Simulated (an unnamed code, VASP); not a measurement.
# In32O49 (start site: O_i (4-fold void)): VASP beside the unnamed code, part 2 of 2

Wanted: the spread between two codes on one cell, functional and k mesh. Of the first pair: The structure shown is the start of the unnamed-code relaxation below; VASP solves that cell, so the two are compared at the walk's first step.

VASP 6.6.1 and the unnamed code.

So far: Set-up; the unnamed code: relaxation, r2SCAN.

## (3) VASP: single point, r2SCAN, start cell, pair 1

Level of this step: r2SCAN; plane waves and PAW (In_d, O) (VASP).

The same cell, functional and mesh now go to VASP, with its own data sets.

Lines of VASP's logs that name or quote its potential files are left out.

Contents of INCAR:

```
SYSTEM = In32O49
PREC = Accurate
ENCUT = 580
EDIFF = 1E-06
NELM = 120
ISMEAR = 0
SIGMA = 0.01
LREAL = Auto
ALGO = Normal
METAGGA = R2SCAN
LASPH = .TRUE.
NELECT = 712
NBANDS = 416
LORBIT = 11
LWAVE = .FALSE.
LCHARG = .FALSE.
ISIF = 2
ISYM = 0
GGA_COMPAT = .FALSE.
EFERMI = MIDGAP
LMIXTAU = .TRUE.
NCORE = 2
```

Contents of POSCAR:

```
In32O49
1.0
    5.5086954831      3.1804468533      9.7089934868
   -5.5086954831      3.1804468533      9.7089934868
    0.0000000000     -6.3608936068      9.7089935195
In O
32 49
Direct
    0.3191142738      0.3265358131      0.3216065090
    0.4332072876      0.4242726859      0.4276019459
    0.1816254390      0.1763423370      0.1814846401
    0.0661378101      0.0731024354      0.0745829485
    0.3263002423      0.3173113628      0.8207206136
    0.4240223550      0.4316844231      0.9271678312
    0.1818914643      0.1786369733      0.6798707543
    0.0708159240      0.0764871397      0.5675538358
    0.3269089322      0.8191483396      0.3203671324
    0.4258307384      0.9255468706      0.4298584182
    0.1814650108      0.6738523660      0.1774793809
    0.0688538398      0.5728787960      0.0758990123
    0.3235692689      0.8162930015      0.8216822500
    0.4289884671      0.9328317107      0.9280514758
    0.1736853228      0.6795364828      0.6826096890
    0.0709863017      0.5723678009      0.5669886582
    0.8231253712      0.3175799097      0.3196455792
    0.9332340337      0.4263261807      0.4249561733
    0.6830424836      0.1764435967      0.1796479976
    0.5759159980      0.0675188632      0.0695934262
    0.8204382050      0.3216820097      0.8176842696
    0.9243736152      0.4269173647      0.9305521379
    0.6770141870      0.1759182363      0.6776092336
    0.5757196695      0.0710488252      0.5719468126
    0.8249856700      0.8164925522      0.3234104159
    0.9276708261      0.9324828547      0.4298079940
    0.6743757245      0.6832024967      0.1773114678
    0.5691069022      0.5722009197      0.0684686615
    0.8264281381      0.8212292666      0.8202578334
    0.9338726784      0.9275671928      0.9253842219
    0.6790899866      0.6816648249      0.6797658671
    0.5733376114      0.5677208551      0.5693694995
    0.0195680881      0.3784675782      0.2242271873
    0.3785322174      0.2220521574      0.0222166403
    0.2308178923      0.0212248945      0.3767015826
    0.4722033044      0.1250211075      0.2778673267
    0.2703853039      0.4734268413      0.1277502890
    0.1289903837      0.2691175704      0.4786829301
    0.0243042115      0.3711464006      0.7313350832
    0.3764793242      0.2217121923      0.5234139308
    0.2235688548      0.0224480988      0.8803310026
    0.4764216980      0.1288459415      0.7683847368
    0.2710679581      0.4781233315      0.6293502654
    0.1249846099      0.2782555617      0.9751766526
    0.0216859799      0.8804446487      0.2239703424
    0.3745039604      0.7225066783      0.0236279748
    0.2244318724      0.5226462146      0.3728740484
    0.4734965765      0.6238719245      0.2727302645
    0.2697944646      0.9739898611      0.1288056357
    0.1202510645      0.7731236023      0.4809556387
    0.0186131828      0.8780262715      0.7295849322
    0.3712457204      0.7244044684      0.5257591782
    0.2298778208      0.5191216182      0.8779852729
    0.4808595349      0.6203504547      0.7725750736
    0.2699397223      0.9815639194      0.6256881604
    0.1199844912      0.7753184103      0.9801280577
    0.5185535475      0.3793027934      0.2271539918
    0.8768509579      0.2297340478      0.0179697707
    0.7294317201      0.0241220852      0.3764783656
    0.9816974319      0.1211748246      0.2732877965
    0.7694108423      0.4793321830      0.1285652419
    0.6282038492      0.2702296235      0.4797429575
    0.5242783887      0.3743741142      0.7222765870
    0.8715923539      0.2306772750      0.5254623296
    0.7295971883      0.0178822256      0.8765296033
    0.9790567293      0.1287906338      0.7694141676
    0.7784917135      0.4763056505      0.6231502322
    0.6236929951      0.2693138130      0.9776805080
    0.5225163762      0.8701936086      0.2301698754
    0.8749070424      0.7315500530      0.0191371561
    0.7227032540      0.5218159471      0.3763032877
    0.9790094358      0.6272557391      0.2678348557
    0.7682533289      0.9765594521      0.1271887834
    0.6199307843      0.7745690290      0.4771523831
    0.5210376435      0.8732097696      0.7256486404
    0.8802629379      0.7241920491      0.5229503935
    0.7300694857      0.5222159197      0.8703321450
    0.9814920332      0.6248999859      0.7723906020
    0.7682738145      0.9763657309      0.6277574503
    0.6218901462      0.7712373015      0.9819291429
    0.2366882539      0.3054760461      0.1781459983
```

Contents of KPOINTS:

```
Points of the shifted mesh
1
Reciprocal
 0.2500000000  0.2500000000  0.2500000000 1
```

PAW data sets: In_d and O (PBE family, release 64).

The run is started by

```bash
$ mpirun -np 8 vasp_std
```

Numbers of over 12 decimals in the logs are rounded to 6 here.

Log:

```text
[banner, memory and clock lines left out]
running    8 mpi-ranks, on    1 nodes
[...]
|                                                                             |
|               ----> ADVICE to this user running VASP <----                  |
|                                                                             |
|     You enforced a specific xc type in the INCAR file but a different       |
|     [... a line on the potential file left out ...]
|     I HOPE YOU KNOW WHAT YOU ARE DOING!                                     |
|                                                                             |

 LDA part: xc-table for (None), standard interpolation
 POSCAR, INCAR and KPOINTS ok, starting setup
[...]
entering main loop
       N       E                     dE             d eps       ncg     rms          rms(c)
DAV:   1     0.139733156736E+05    0.13973E+05   -0.31075E+05   832   0.272E+03
DAV:   2     0.296686648357E+04   -0.11006E+05   -0.10635E+05   832   0.840E+02
DAV:   3    -0.692398751190E+03   -0.36593E+04   -0.34539E+04   832   0.385E+02
DAV:   4    -0.136769128113E+04   -0.67529E+03   -0.65761E+03  1128   0.159E+02
DAV:   5    -0.140022367390E+04   -0.32532E+02   -0.32104E+02  1152   0.387E+01BRMIX: very serious problems
 the old and the new charge density differ
 old charge density:   710.00000 new  712.00000
    0.731E+01
DAV:   6    -0.123815954917E+04    0.16206E+03   -0.34410E+02  1176   0.761E+01    0.612E+01
DAV:   7    -0.115630924141E+04    0.81850E+02   -0.94168E+01  1280   0.218E+01    0.252E+01
DAV:   8    -0.113820196001E+04    0.18107E+02   -0.44382E+01  1408   0.193E+01    0.129E+01
DAV:   9    -0.113876553044E+04   -0.56357E+00   -0.72817E+00  1112   0.707E+00    0.720E+00
[...]
DAV:  30    -0.113948777840E+04   -0.96347E-05   -0.25938E-06   544   0.576E-03    0.117E-02
DAV:  31    -0.113948778030E+04   -0.19066E-05   -0.14009E-05   680   0.478E-03    0.318E-02
DAV:  32    -0.113948777958E+04    0.72496E-06   -0.25733E-06   464   0.341E-03
   1 F= -.11394878E+04 E0= -.11394869E+04  d E =-.168368E-02
```

Hardware: 8 MPI ranks of Intel Xeon Platinum 8488C (Sapphire Rapids), shared host.

Parts of OUTCAR (step 3):

```text
  FREE ENERGIE OF THE ION-ELECTRON SYSTEM (eV)
  ---------------------------------------------------
  free  energy   TOTEN  =     -1139.4877795787 eV

  energy  without entropy=    -1139.4860958948  energy(sigma->0) =    -1139.48693774
```

The cell is charged against a uniform background.

The run ends at a pressure of 8.63 GPa, with forces up to 6.3 eV/Å.

## (4) Side by side

Known differences besides the potentials themselves: VASP keeps PBE cores, the unnamed code makes them for the functional; fixed occupations in the unnamed code, narrow Gaussian smearing in VASP; the cutoff is 500 eV in the unnamed code and 580 eV in VASP (PREC = Accurate, projectors in real space). Total energies have different zeros and are not compared.

Forces on 7 of the 81 atoms, those with the largest forces and the largest differences (eV/Å; atoms numbered as in POSCAR):

```
atom         unnamed x, y, z            VASP x, y, z
 In1   1.140, -0.284, -1.246   1.150, -0.293, -1.262
 In3   0.597, -1.468, -3.898   0.639, -1.514, -4.027
 In5  -1.455, -0.006, -0.172  -1.460, -0.015, -0.175
 O33  -3.013, -1.555, -0.463  -3.025, -1.557, -0.484
 O34    1.786, 1.306, -0.113    1.847, 1.380, -0.145
 O37    -3.096, 3.008, 4.692    -3.054, 3.006, 4.658
 O81   3.030, -0.201, -0.383   2.919, -0.190, -0.188
```

The forces differ by 23 meV/Å r.m.s., which is 3.1 % of the r.m.s. force of 0.750 eV/Å (both taken over all components). VASP's last cycles still show a density residual of 3e-03, so its state may not be settled. The cell carries a charge of -2 e against a uniform background, so its pressure also hangs on how the neutralising background is counted, and in a defect's cell a gap may be the spacing between its levels.

## (5) the unnamed code: relaxation, r2SCAN

This run makes the geometry at which the two programs are then compared.

The structure compared here is the end of the unnamed-code relaxation.

This is the run of step 2 again, met here at its other cell.

## (6) VASP: single point, r2SCAN, relaxed atoms in a fixed cell, pair 2

The same cell, functional and mesh now go to VASP, with its own data sets.

INCAR is that of step 3.

Contents of POSCAR:

```
In32O49
1.0
    5.5086954800      3.1804468500      9.7089934900
   -5.5086954800      3.1804468500      9.7089934900
    0.0000000000     -6.3608936100      9.7089935200
In O
32 49
Direct
    0.3229173885      0.3158018248      0.3018611587
    0.4252914145      0.4256707028      0.4253576698
    0.1920238995      0.1781339106      0.1732203670
    0.0684370156      0.0744816257      0.0740957866
    0.3239567838      0.3145935993      0.8196043899
    0.4225864633      0.4330341330      0.9380147939
    0.1794163652      0.1824268555      0.6737704746
    0.0694690743      0.0717933570      0.5727102739
    0.3194221278      0.8166932412      0.3293069381
    0.4271146154      0.9233190854      0.4359241667
    0.1777143914      0.6907720955      0.1819980798
    0.0718120468      0.5765863077      0.0759872510
    0.3212696220      0.8272848841      0.8269397896
    0.4236362243      0.9507442132      0.9368552416
    0.1769109802      0.6734786563      0.6865473518
    0.0696043709      0.5729217740      0.5728962699
    0.8234570943      0.3236133409      0.3188898973
    0.9263554195      0.4297763676      0.4287064779
    0.6781038498      0.1785074448      0.1781628194
    0.5544966199      0.0794174242      0.0744983099
    0.8202552970      0.3220707458      0.8226994537
    0.9262703651      0.4299304738      0.9305429330
    0.6747560815      0.1766364556      0.6760449939
    0.5688481718      0.0706134915      0.5618866772
    0.8163154442      0.8243527341      0.3221053680
    0.9302237266      0.9305227480      0.4282586673
    0.6770880431      0.6799204981      0.1808195215
    0.5671349139      0.5788377574      0.0702147111
    0.8201982746      0.8239255950      0.8228444281
    0.9230948123      0.9337299343      0.9290265440
    0.6769280683      0.6797189158      0.6796994909
    0.5696168495      0.5660807476      0.5791335873
    0.0203254649      0.3788951484      0.2262331973
    0.4019338670      0.1216662073      0.9924322834
    0.2257381644      0.0183317994      0.3803676325
    0.4947353080      0.1041120193      0.3007067559
    0.2676484469      0.5120961723      0.1189396029
    0.1244783301      0.2747703313      0.4732009083
    0.0213783439      0.3766545911      0.7273131026
    0.3719947256      0.2310594316      0.5138349784
    0.2265308108      0.0343714304      0.8730228313
    0.4789299277      0.1336603388      0.7405588910
    0.2732893921      0.4753275741      0.6264070832
    0.1211840821      0.2766196289      0.9790216781
    0.0128497081      0.8805860434      0.2282401582
    0.3745818445      0.7387938097      0.0215443543
    0.2227294672      0.5283388929      0.3773205335
    0.4763953101      0.6229362985      0.2762868784
    0.2517935922      0.9518825786      0.1485198967
    0.1213041175      0.7717527557      0.4846101294
    0.0238085080      0.8735130628      0.7286072146
    0.3732614330      0.7210380598      0.5315854221
    0.2263491080      0.5153171940      0.8835427907
    0.4732398675      0.6262397018      0.7772714939
    0.2701587599      0.9763371237      0.6296797238
    0.1193176419      0.7860697537      0.9749534343
    0.5200283846      0.3795844903      0.2182725710
    0.8732628771      0.2283670747      0.0242593660
    0.7336804271      0.0243696628      0.3720557783
    0.9776964962      0.1276709524      0.2745251199
    0.7703002288      0.4809491264      0.1242276369
    0.6272457411      0.2776642229      0.4665652661
    0.5201869506      0.3690843388      0.7372990765
    0.8719757120      0.2270939492      0.5261229306
    0.7262137960      0.0263838583      0.8737505773
    0.9762424111      0.1283952678      0.7716711185
    0.7719986662      0.4755066966      0.6274241280
    0.6253330140      0.2736037968      0.9760239332
    0.5207974426      0.8722588331      0.2342866268
    0.8745973955      0.7264917609      0.0255211769
    0.7227364582      0.5240241801      0.3791088832
    0.9709145185      0.6276929634      0.2777335656
    0.7688400197      0.9780944723      0.1249654669
    0.6252252676      0.7680121518      0.4808635041
    0.5238280565      0.8752964632      0.7242753169
    0.8732662453      0.7274827493      0.5251354430
    0.7251464433      0.5253008630      0.8759749727
    0.9745221915      0.6252061787      0.7771055605
    0.7756386990      0.9748889978      0.6249255953
    0.6220919064      0.7794070056      0.9778560380
    0.3445828835      0.2602231037      0.1309366174
```

KPOINTS is that of step 3.

The run is started by

```bash
$ mpirun -np 8 vasp_std
```

Log:

```text
[banner, memory and clock lines left out]
running    8 mpi-ranks, on    1 nodes
[...]
[... a notice as in an earlier step ...]

 LDA part: xc-table for (None), standard interpolation
 POSCAR, INCAR and KPOINTS ok, starting setup
[...]
entering main loop
       N       E                     dE             d eps       ncg     rms          rms(c)
DAV:   1     0.139451120907E+05    0.13945E+05   -0.31084E+05   832   0.272E+03
DAV:   2     0.296181986307E+04   -0.10983E+05   -0.10615E+05   832   0.839E+02
DAV:   3    -0.700140156553E+03   -0.36620E+04   -0.34559E+04   832   0.384E+02
DAV:   4    -0.137345817600E+04   -0.67332E+03   -0.65687E+03  1136   0.159E+02
DAV:   5    -0.140491679579E+04   -0.31459E+02   -0.31088E+02  1152   0.387E+01BRMIX: very serious problems
 the old and the new charge density differ
 old charge density:   710.00000 new  712.00000
    0.721E+01
DAV:   6    -0.124028901632E+04    0.16463E+03   -0.26810E+02  1152   0.733E+01    0.587E+01
DAV:   7    -0.115057533552E+04    0.89714E+02   -0.44000E+01  1200   0.145E+01    0.165E+01
DAV:   8    -0.118440322772E+04   -0.33828E+02   -0.96522E+00  1224   0.109E+01    0.892E+00
DAV:   9    -0.112462658439E+04    0.59777E+02   -0.16770E+01  1064   0.100E+01    0.914E+00
[...]
DAV:  32    -0.114550656765E+04    0.50048E-04   -0.35304E-05   944   0.182E-02    0.745E-02
DAV:  33    -0.114550655605E+04    0.11602E-04   -0.11483E-05  1016   0.113E-02    0.619E-02
DAV:  34    -0.114550655630E+04   -0.25131E-06   -0.21862E-06   560   0.553E-03
   1 F= -.11455066E+04 E0= -.11455066E+04  d E =0.000000E+00
```

OUTCAR, selected parts (step 6):

```text
  FREE ENERGIE OF THE ION-ELECTRON SYSTEM (eV)
  ---------------------------------------------------
  free  energy   TOTEN  =     -1145.5065563027 eV

  energy  without entropy=    -1145.5065563027  energy(sigma->0) =    -1145.50655630
```

The run ends at a pressure of 5.03 GPa, with forces up to 0.043 eV/Å.

## (7) Side by side

Both answers:

```
              quantity  unnamed  VASP  difference
gap on the k mesh (eV)   1.378  1.363      +0.015
```

The largest component of a force difference here is 36 meV/Å. A gap on the mesh is an upper bound, since the band edges may lie between its points. VASP's last cycles still show a density residual of 6e-03, so its state may not be settled. The cell carries a charge of -2 e against a uniform background, so its pressure also hangs on how the neutralising background is counted, and in a defect's cell a gap may be the spacing between its levels.

## (8) Summary of results

* r.m.s. force difference (single point, r2SCAN, start cell, pair 1): 3.1 % of the r.m.s. force
* difference in gap on the k mesh (single point, r2SCAN, relaxed atoms in a fixed cell, pair 2): 0.015 eV
* r.m.s. force difference (single point, r2SCAN, relaxed atoms in a fixed cell, pair 2): 11 meV/Å

**Reading.** The r.m.s. force difference is 3.1 % of the r.m.s. force (single point, r2SCAN, start cell, pair 1), at about the 3 % picked in this series as the mark of a large difference. What causes the difference of the single point, r2SCAN, start cell, pair 1 pair stays open here. Such differences can come from data sets, numerical settings and the points named under the comparisons, not from the functional's error against experiment.

[Lines on the potential files, build, host, timing and source positions are cut from VASP's logs without a mark.]

[Logs are printed without paths, hosts, clocks, repeated set-up lines and the standing remarks that a program may print on its own settings, such as how far it seeks lower states.]

[Hosts, paths, dates, database ids (printed as entryN), source tags and the programs' standing remarks are cut or masked in the printed files.]

[VASP runs that did not converge can be left out without a line of their own.]
